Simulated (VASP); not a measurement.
# LiGa12O18 (a cell with a defect) in VASP: electric field gradients with PBE

Aim: the electric field gradients of LiGa12O18 (a cell with a defect) with PBE.

Program: VASP 6.6.1. These are calculated values, not measurements. Logs are shortened: lines on timing, memory, paths and dates and some standing lists are left out, and cuts for length are marked.

**1. The cell of the first run**

The cell holds a defect, 31 atoms: a = 9.250 Å, b = 5.877 Å, c = 6.416 Å, α = 103.29°, β = 103.90°, γ = 90.00°.

**2. Electric field gradients, PBE, collinear spin**

INCAR

```
PREC = Accurate ; ENCUT = 650
EDIFF = 1E-8 ; ISMEAR = 0
SIGMA = 0.01 ; LREAL = False
LASPH = True ; NELM = 200
ALGO = Normal ; ISIF = 2
LWAVE = False ; LCHARG = False
ISPIN = 2 ; MAGMOM = 0.01 0.01 0.01 0.01 0.01 0.01 0.01 0.01 0.01 0.01 0.01 0.01 0.02 0.02 0.03 0.03 0.03 0.03 0.02 0.02 0.03 0.03 0.02 0.02 0.02 0.02 0.04 0.03 0.03 0.03 0
LORBIT = 11 ; NUPDOWN = 1.0
GGA = PE ; LEFG = True
NBANDS = 158 ; GGA_COMPAT = False
```

KPOINTS

```
Automatic mesh
0
Gamma
  1 1 1
  0.25 0.25 0.25
```

POSCAR

```
LiGa12O18
1.0
    0.0000000000      9.2496621786      0.0000000000
   -1.3977182419      0.0000000000      5.7085775531
    6.2279771498     -1.5416103631      0.0067278629
Ga O Li
12 18 1
Direct
    0.1167165955      0.6789426809      0.6795857132
    0.2228300354      0.3038292828      0.3236687177
    0.3041345006      0.1991160115      0.8201001256
    0.0312265199      0.7889032014      0.1597583876
    0.4447423769      0.6830426501      0.6735964681
    0.5520454317      0.3064011094      0.3150866882
    0.6326200524      0.1991603467      0.8109845603
    0.3643268529      0.7871772430      0.1811762244
    0.7777029864      0.6776056317      0.6803486025
    0.8821587156      0.3465348501      0.3035316112
    0.9771280731      0.2195304496      0.8460591638
    0.6872061348      0.7885231297      0.1585587478
    0.1720544512      0.7367368797     -0.0000124910
    0.1724496601      0.2555256310      1.0042814028
    0.2732877971      0.4291682929      0.6493910542
    0.0551036482      0.5685334808      0.3426187432
    0.0458997500      0.1048353850      0.3176027887
    0.2767290656      0.8872900906      0.6635035115
    0.4941851738      0.7358559739     -0.0043066836
    0.4996936654      0.2493014136      0.9919303792
    0.6082677856      0.4308968019      0.6468396587
    0.3920444817      0.5553833393      0.3450181254
    0.3904579948      0.1002828432      0.3311631959
    0.6117376430      0.8849641620      0.6685358159
    0.8327065016      0.7352418075     -0.0001348396
    0.8263843552      0.2577458436      0.9892360513
    0.9422566415      0.4281540433      0.6481731869
    0.7238074734      0.5694084144      0.3432665460
    0.7250727863      0.1033001261      0.3217056617
    0.9499071491      0.8943566480      0.6939427474
    0.9091367010      1.0123582363      0.4589141350
```

Potentials or basis: VASP PAW PBE potentials, release 64 (Ga_d, O, Li_sv).

On the command line:

```bash
$ cat potpaw_PBE.64/Ga_d/POTCAR potpaw_PBE.64/O/POTCAR potpaw_PBE.64/Li_sv/POTCAR > POTCAR
$ mpirun -np 1 vasp_std > vasp.out
```

OUTCAR:

```text
PREC = Accurate
   ENCUT = 650
   EDIFF = 1E-8
   ISMEAR = 0
   LREAL = False
   LASPH = True
   NELM = 200
   ISIF = 2
   ISPIN = 2
   LORBIT = 11
   NUPDOWN = 1.0
   GGA = PE

 ion  position               nearest neighbor table
   1  0.117  0.679  0.680-  13 1.94  18 1.96  30 2.00  16 2.05  15 2.07  27 2.13
   2  0.223  0.304  0.324-  14 1.94  23 1.96  15 1.99  17 2.00  22 2.11  16 2.20
   3  0.304  0.199  0.820-  18 1.86  20 1.86  14 1.87  15 1.91
   4  0.031  0.789  0.160-  13 1.83  25 1.86  17 1.89  16 1.92  31 2.56
   5  0.445  0.683  0.674-  19 1.96  24 1.96  18 1.96  22 2.01  21 2.13  15 2.13
   6  0.552  0.306  0.315-  23 1.96  20 1.96  29 1.99  21 2.02  22 2.09  28 2.16
   7  0.633  0.199  0.811-  24 1.85  26 1.86  20 1.86  21 1.89
   8  0.364  0.787  0.181-  23 1.86  13 1.86  19 1.86  22 1.89
   9  0.778  0.678  0.680-  25 1.94  24 1.96  30 2.01  28 2.04  21 2.07  27 2.13
  10  0.882  0.347  0.304-  26 1.90  28 1.99  16 2.00  17 2.08  29 2.08  27 2.09  31 2.39
  11  0.977  0.220  0.846-  26 1.83  14 1.83  30 1.92  27 1.93  31 2.43
  12  0.687  0.789  0.159-  19 1.82  25 1.86  29 1.89  28 1.92  31 2.57
  13  0.172  0.737  1.000-   4 1.83   8 1.86   1 1.94
  14  0.172  0.256  0.004-  11 1.83   3 1.87   2 1.94
  15  0.273  0.429  0.649-   3 1.91   2 1.99   1 2.07   5 2.13
  16  0.055  0.569  0.343-   4 1.92  10 2.00   1 2.05   2 2.20
  17  0.046  0.105  0.318-  31 1.87   4 1.89   2 2.00  10 2.08
  18  0.277  0.887  0.664-   3 1.86   1 1.96   5 1.96
  19  0.494  0.736  0.996-  12 1.82   8 1.86   5 1.96
  20  0.500  0.249  0.992-   3 1.86   7 1.86   6 1.96
  21  0.608  0.431  0.647-   7 1.89   6 2.02   9 2.07   5 2.13
  22  0.392  0.555  0.345-   8 1.89   5 2.01   6 2.09   2 2.11
  23  0.390  0.100  0.331-   8 1.86   2 1.96   6 1.96
  24  0.612  0.885  0.669-   7 1.85   9 1.96   5 1.96
  25  0.833  0.735  1.000-  12 1.86   4 1.86   9 1.94
  26  0.826  0.258  0.989-  11 1.83   7 1.86  10 1.90
  27  0.942  0.428  0.648-  11 1.93  10 2.09   9 2.13   1 2.13
  28  0.724  0.569  0.343-  12 1.92  10 1.99   9 2.04   6 2.16
  29  0.725  0.103  0.322-  31 1.86  12 1.89   6 1.99  10 2.08
  30  0.950  0.894  0.694-  31 1.76  11 1.92   1 2.00   9 2.01
  31  0.909  0.012  0.459-  30 1.76  29 1.86  17 1.87  10 2.39  11 2.43   4 2.56  12 2.57

  LATTYP: Found a triclinic cell.
 ALAT       =     5.8771995001
 B/A-ratio  =     1.6412011400
 C/A-ratio  =     2.7541529841
 COS(alpha) =     0.0064926566
 COS(beta)  =     0.5439765010
 COS(gamma) =     0.7621873503

  Lattice vectors:

 A1 = (   1.3977182419,   0.0000000000,  -5.7085775531)
 A2 = (   7.6256953917,  -1.5416103631,  -5.7018496902)
 A3 = (  -9.6605178158,  -6.1664414524, -11.4306108320)

Analysis of symmetry for initial positions (statically):
=====================================================================
 Subroutine PRICEL returns:
 Original cell was already a primitive cell.

 Routine SETGRP: Setting up the symmetry group for a
 triclinic supercell.

 Subroutine GETGRP returns: Found  1 space group operations
 (whereof  1 operations were pure point group operations)
 out of a pool of  2 trial point group operations.

The static configuration has the point symmetry C_1 .

Analysis of symmetry for dynamics (positions and initial velocities):
=====================================================================
 Subroutine PRICEL returns:
 Original cell was already a primitive cell.

 Routine SETGRP: Setting up the symmetry group for a
 triclinic supercell.

 Subroutine GETGRP returns: Found  1 space group operations
 (whereof  1 operations were pure point group operations)
 out of a pool of  2 trial point group operations.

The dynamic configuration has the point symmetry C_1 .

Analysis of structural, dynamic, and magnetic symmetry:
=====================================================================
 Subroutine PRICEL returns:
 Original cell was already a primitive cell.

 Routine SETGRP: Setting up the symmetry group for a
 triclinic supercell.

 Subroutine GETGRP returns: Found  1 space group operations
 (whereof  1 operations were pure point group operations)
 out of a pool of  2 trial point group operations.

The overall configuration has the point symmetry C_1 .

 Subroutine INISYM returns: Found  1 space group operations
 (whereof  1 operations are pure point group operations),
 and found     1 'primitive' translations

[... 178 lines left out ...]

 val. band max:        7.5970622123   @ k =   0.2500   0.2500   0.2500
 cond. band min:       7.7066466187   @ k =   0.2500   0.2500   0.2500
 fundamental gap:      0.1095844064
 Fermi energy:         7.6468619979

 spin component 1

 k-point     1 :       0.2500    0.2500    0.2500
  band No.  band energies     occupation
      1     -39.5925      1.00000
      2     -14.7251      1.00000
      3     -14.5482      1.00000
      4     -14.4118      1.00000
      5     -14.1311      1.00000
      6     -14.0578      1.00000
[... 137 lines left out ...]
    144      10.4788      0.00000
    145      11.0923      0.00000
 Fermi energy:         3.6917488158

 spin component 2

 k-point     1 :       0.2500    0.2500    0.2500
  band No.  band energies     occupation
      1     -39.5814      1.00000
      2     -14.6806      1.00000
      3     -14.5066      1.00000
      4     -14.3710      1.00000
      5     -14.0935      1.00000
      6     -14.0175      1.00000
[... 137 lines left out ...]
    144      10.5405      0.00000
    145      11.1792      0.00000
 [bands above 145 left out]

------------------------ aborting loop because EDIFF is reached ----------------------------------------

  FORCE on cell =-STRESS in cart. coord.  units (eV):
  Direction    XX          YY          ZZ          XY          YZ          ZX
  --------------------------------------------------------------------------------------
  -------------------------------------------------------------------------------------
  Total       18.6953684     10.9878632      9.6250477      0.3487525      0.7275810      2.2594092
  in kB       91.0602773     53.5190241     46.8811042      1.6986829      3.5438578     11.0049945
  external PRESSURE =      63.8201352 kB  Pullay stress =       0.0000000 kB

 VOLUME and BASIS-vectors are now :
 -----------------------------------------------------------------------------
  energy-cutoff  :      650.00
  volume of cell :      328.94
      direct lattice vectors                 reciprocal lattice vectors
     0.000000000  9.249662179  0.000000000     0.026753887  0.108112056  0.006550563
    -1.397718242  0.000000000  5.708577553    -0.000189185  0.000000000  0.175128666
     6.227977150 -1.541610363  0.006727863     0.160523321  0.000000000  0.039303377

 POSITION                                       TOTAL-FORCE (eV/Angst)
 -----------------------------------------------------------------------------------
      3.28347      0.03193      3.88037         0.009888     -0.005712      0.006554
      1.59113      1.56213      1.73661        -0.009917     -0.006089      0.006433
      4.82926      1.54887      1.14219        -0.002643      0.000516     -0.003384
     -0.10769      0.04255      4.50459        -0.002512      0.002751     -0.005049
      3.24044      3.07529      3.90373         0.006464     -0.001500      0.000525
      1.53409      4.62049      1.75123        -0.013099      0.003646      0.001858
[... 23 lines left out ...]
      3.07180      7.71653      5.11017         0.021658     -0.001881     -0.019681
      2.84083      7.70174      0.07364        -0.024173      0.000444     -0.001289
 -----------------------------------------------------------------------------------
    total drift:                                0.000163     -0.001739     -0.000673

  FREE ENERGIE OF THE ION-ELECTRON SYSTEM (eV)
  ---------------------------------------------------
  free  energy   TOTEN  =      -179.9692948124 eV

  energy  without entropy=     -179.9692948124  energy(sigma->0) =     -179.96929481

 Electric field gradients (V/A^2)
---------------------------------------------------------------------
 ion       V_xx      V_yy      V_zz      V_xy      V_xz      V_yz
---------------------------------------------------------------------
   1     -10.536    -5.960    16.496     2.724   -11.652    -5.898
   2     -31.483    -1.477    32.960    -1.247   -22.731    -0.064
   3      23.982     1.476   -25.458    -7.050    -2.549    -0.253
   4      34.374   -31.319    -3.055    18.364    -0.367     7.948
   5     -14.361   -10.317    24.678     0.095   -17.151    -0.278
   6     -17.300    -5.735    23.035     0.742   -15.264    -1.049
[... 23 lines left out ...]
  30     -84.983    20.344    64.639     0.355     8.852    -1.182
  31       0.474    -2.003     1.529    -0.043     1.777    -0.045
---------------------------------------------------------------------

 Electric field gradients after diagonalization (V/A^2)
 (convention: |V_zz| > |V_xx| > |V_yy|)
----------------------------------------------------------------------
 ion       V_xx      V_yy      V_zz     asymmetry (V_yy - V_xx)/ V_zz
----------------------------------------------------------------------
   1     -14.898    -7.413    22.310       0.335
   2     -38.733    -1.441    40.174       0.928
   3     -25.603    -0.514    26.118       0.961
   4     -37.848    -1.377    39.225       0.930
   5     -20.826   -10.319    31.145       0.337
   6     -22.433    -5.771    28.204       0.591
[... 23 lines left out ...]
  30      65.191    20.316   -85.507       0.525
  31      -2.004    -0.852     2.857       0.403
----------------------------------------------------------------------

           NMR quadrupolar parameters

 Cq : quadrupolar parameter    Cq=e*Q*V_zz/h
 eta: asymmetry parameters     (V_yy - V_xx)/ V_zz
 Q  : nuclear electric quadrupole moment in mb (millibarn)
----------------------------------------------------------------------
 ion       Cq(MHz)       eta       Q (mb)
----------------------------------------------------------------------
   1       0.054       0.335       1.000
   2       0.097       0.928       1.000
   3       0.063       0.961       1.000
   4       0.095       0.930       1.000
   5       0.075       0.337       1.000
   6       0.068       0.591       1.000
[... 23 lines left out ...]
  30      -0.207       0.525       1.000
  31       0.007       0.403       1.000
----------------------------------------------------------------------

 total charge

# of ion       s       p       d       tot
------------------------------------------
    1        0.670   0.683  10.219  11.573
    2        0.674   0.680  10.216  11.570
    3        0.742   0.804  10.234  11.780
    4        0.757   0.825  10.240  11.822
    5        0.669   0.689  10.223  11.581
    6        0.667   0.673  10.212  11.553
[... 23 lines left out ...]
   30        1.557   3.513   0.000   5.070
   31        2.048   0.100   0.000   2.148
--------------------------------------------------
tot         38.632  72.152 122.757 233.540

 magnetization (x)

# of ion       s       p       d       tot
------------------------------------------
    1        0.021   0.004   0.000   0.025
    2        0.024   0.004   0.001   0.029
    3        0.024   0.003   0.000   0.028
    4        0.030   0.004   0.000   0.034
    5        0.016   0.003   0.000   0.019
    6        0.019   0.004   0.000   0.023
[... 23 lines left out ...]
   30        0.009   0.019   0.000   0.028
   31        0.002   0.003   0.000   0.005
--------------------------------------------------
tot          0.440   0.321   0.005   0.766
```

It took 5.9 min on 1 thread of AMD EPYC 9R14 (Zen 4), shared host; peak memory 0.67 GiB.

What came out:

```
Free energy                                           : -179.9693 eV
Pressure                                              : 6.4 GPa
Largest force                                         : 0.029 eV/Å
Net moment                                            : 1.00 μB per cell
Site moments                                          : Ga +0.03, +0.02, +0.04 (each value once); O +0.02, +0.03 (each value once); Li +0.01 μB
Largest electric field gradient by atom               : Ga +22.3, +40.2, +26.1, +39.2, +31.1, +28.2, -37.2, -30.8, +25.9, -23.2, -53.0, -42.4; O -111.9, -114.0, +43.1, +41.0, -83.4, -89.6, -112.3, -112.9, +42.3, +44.0, -92.0, -90.4, -114.4, -113.7, +51.8, +41.4, -85.5 (each value once); Li +2.9 V/Å²
Valence electrons inside the program's atomic spheres : Ga 11.57, 11.78, 11.82, 11.58, 11.55, 11.80, 11.81, 11.62 (each value once); O 5.09, 5.08, 5.04, 5.05, 5.07, 5.10, 5.02 (each value once); Li 2.15
```

Forces on the atoms (eV/Å):
```
Ga   0.010 -0.006  0.007
Ga  -0.010 -0.006  0.006
Ga  -0.003  0.001 -0.003
Ga  -0.003  0.003 -0.005
Ga   0.006 -0.002  0.001
Ga  -0.013  0.004  0.002
Ga  -0.005  0.002 -0.005
Ga   0.010 -0.002  0.002
Ga   0.000  0.009  0.006
Ga  -0.007 -0.001 -0.004
Ga   0.004 -0.001  0.006
Ga  -0.002  0.000 -0.005
O   -0.007 -0.001 -0.004
O    0.008  0.005  0.004
O    0.015  0.002 -0.001
O   -0.006  0.017 -0.002
O    0.014  0.009  0.009
O   -0.020  0.002  0.017
O   -0.009  0.001 -0.003
O    0.011  0.001  0.003
O    0.010 -0.001  0.001
O   -0.012  0.000  0.000
O    0.020  0.003 -0.020
O   -0.018 -0.001  0.015
O   -0.001  0.001 -0.007
O    0.001 -0.008  0.000
O    0.002 -0.001 -0.008
O   -0.006 -0.016  0.003
O    0.012 -0.011  0.007
O    0.022 -0.002 -0.020
Li  -0.024  0.000 -0.001
```

Stress tensor (GPa, compression positive):
```
9.11 0.17 1.10
0.17 5.35 0.35
1.10 0.35 4.69
```

Electric field gradients, principal values (V/Å²):
| atom | least | middle | greatest (by size) |
| --- | --- | --- | --- |
| 1 Ga | -7.413 | -14.898 | 22.310 |
| 2 Ga | -1.441 | -38.733 | 40.174 |
| 3 Ga | -0.514 | -25.603 | 26.118 |
| 4 Ga | -1.377 | -37.848 | 39.225 |
| 5 Ga | -10.319 | -20.826 | 31.145 |
| 6 Ga | -5.771 | -22.433 | 28.204 |
| 7 Ga | 8.207 | 29.020 | -37.227 |
| 8 Ga | 10.644 | 20.186 | -30.830 |
| 9 Ga | -3.910 | -22.011 | 25.921 |
| 10 Ga | 2.951 | 20.230 | -23.181 |
| 11 Ga | 17.260 | 35.717 | -52.976 |
| 12 Ga | 3.673 | 38.747 | -42.420 |
| 13 O | 53.211 | 58.701 | -111.912 |
| 14 O | 54.742 | 59.296 | -114.038 |
| 15 O | -14.166 | -28.919 | 43.086 |
| 16 O | -12.591 | -28.410 | 41.001 |
| 17 O | 19.164 | 64.226 | -83.390 |
| 18 O | 24.568 | 65.013 | -89.581 |
| 19 O | 52.490 | 59.822 | -112.311 |
| 20 O | 49.095 | 63.831 | -112.926 |
| 21 O | -17.341 | -24.994 | 42.336 |
| 22 O | -13.928 | -30.117 | 44.045 |
| 23 O | 28.603 | 63.395 | -91.998 |
| 24 O | 25.666 | 64.742 | -90.408 |
| 25 O | 50.981 | 63.372 | -114.353 |
| 26 O | 52.358 | 61.300 | -113.658 |
| 27 O | -24.525 | -27.263 | 51.788 |
| 28 O | -14.257 | -27.161 | 41.417 |
| 29 O | 17.109 | 66.268 | -83.377 |
| 30 O | 20.316 | 65.191 | -85.507 |
| 31 Li | -0.852 | -2.004 | 2.857 |

Caveat: the k points lie up to 1.10 Å⁻¹ apart; without QUAD_EFG the Cq values of the log hold for a quadrupole moment of 1 mb, not for the nuclei; the total moment is fixed, so each spin has its own Fermi level.
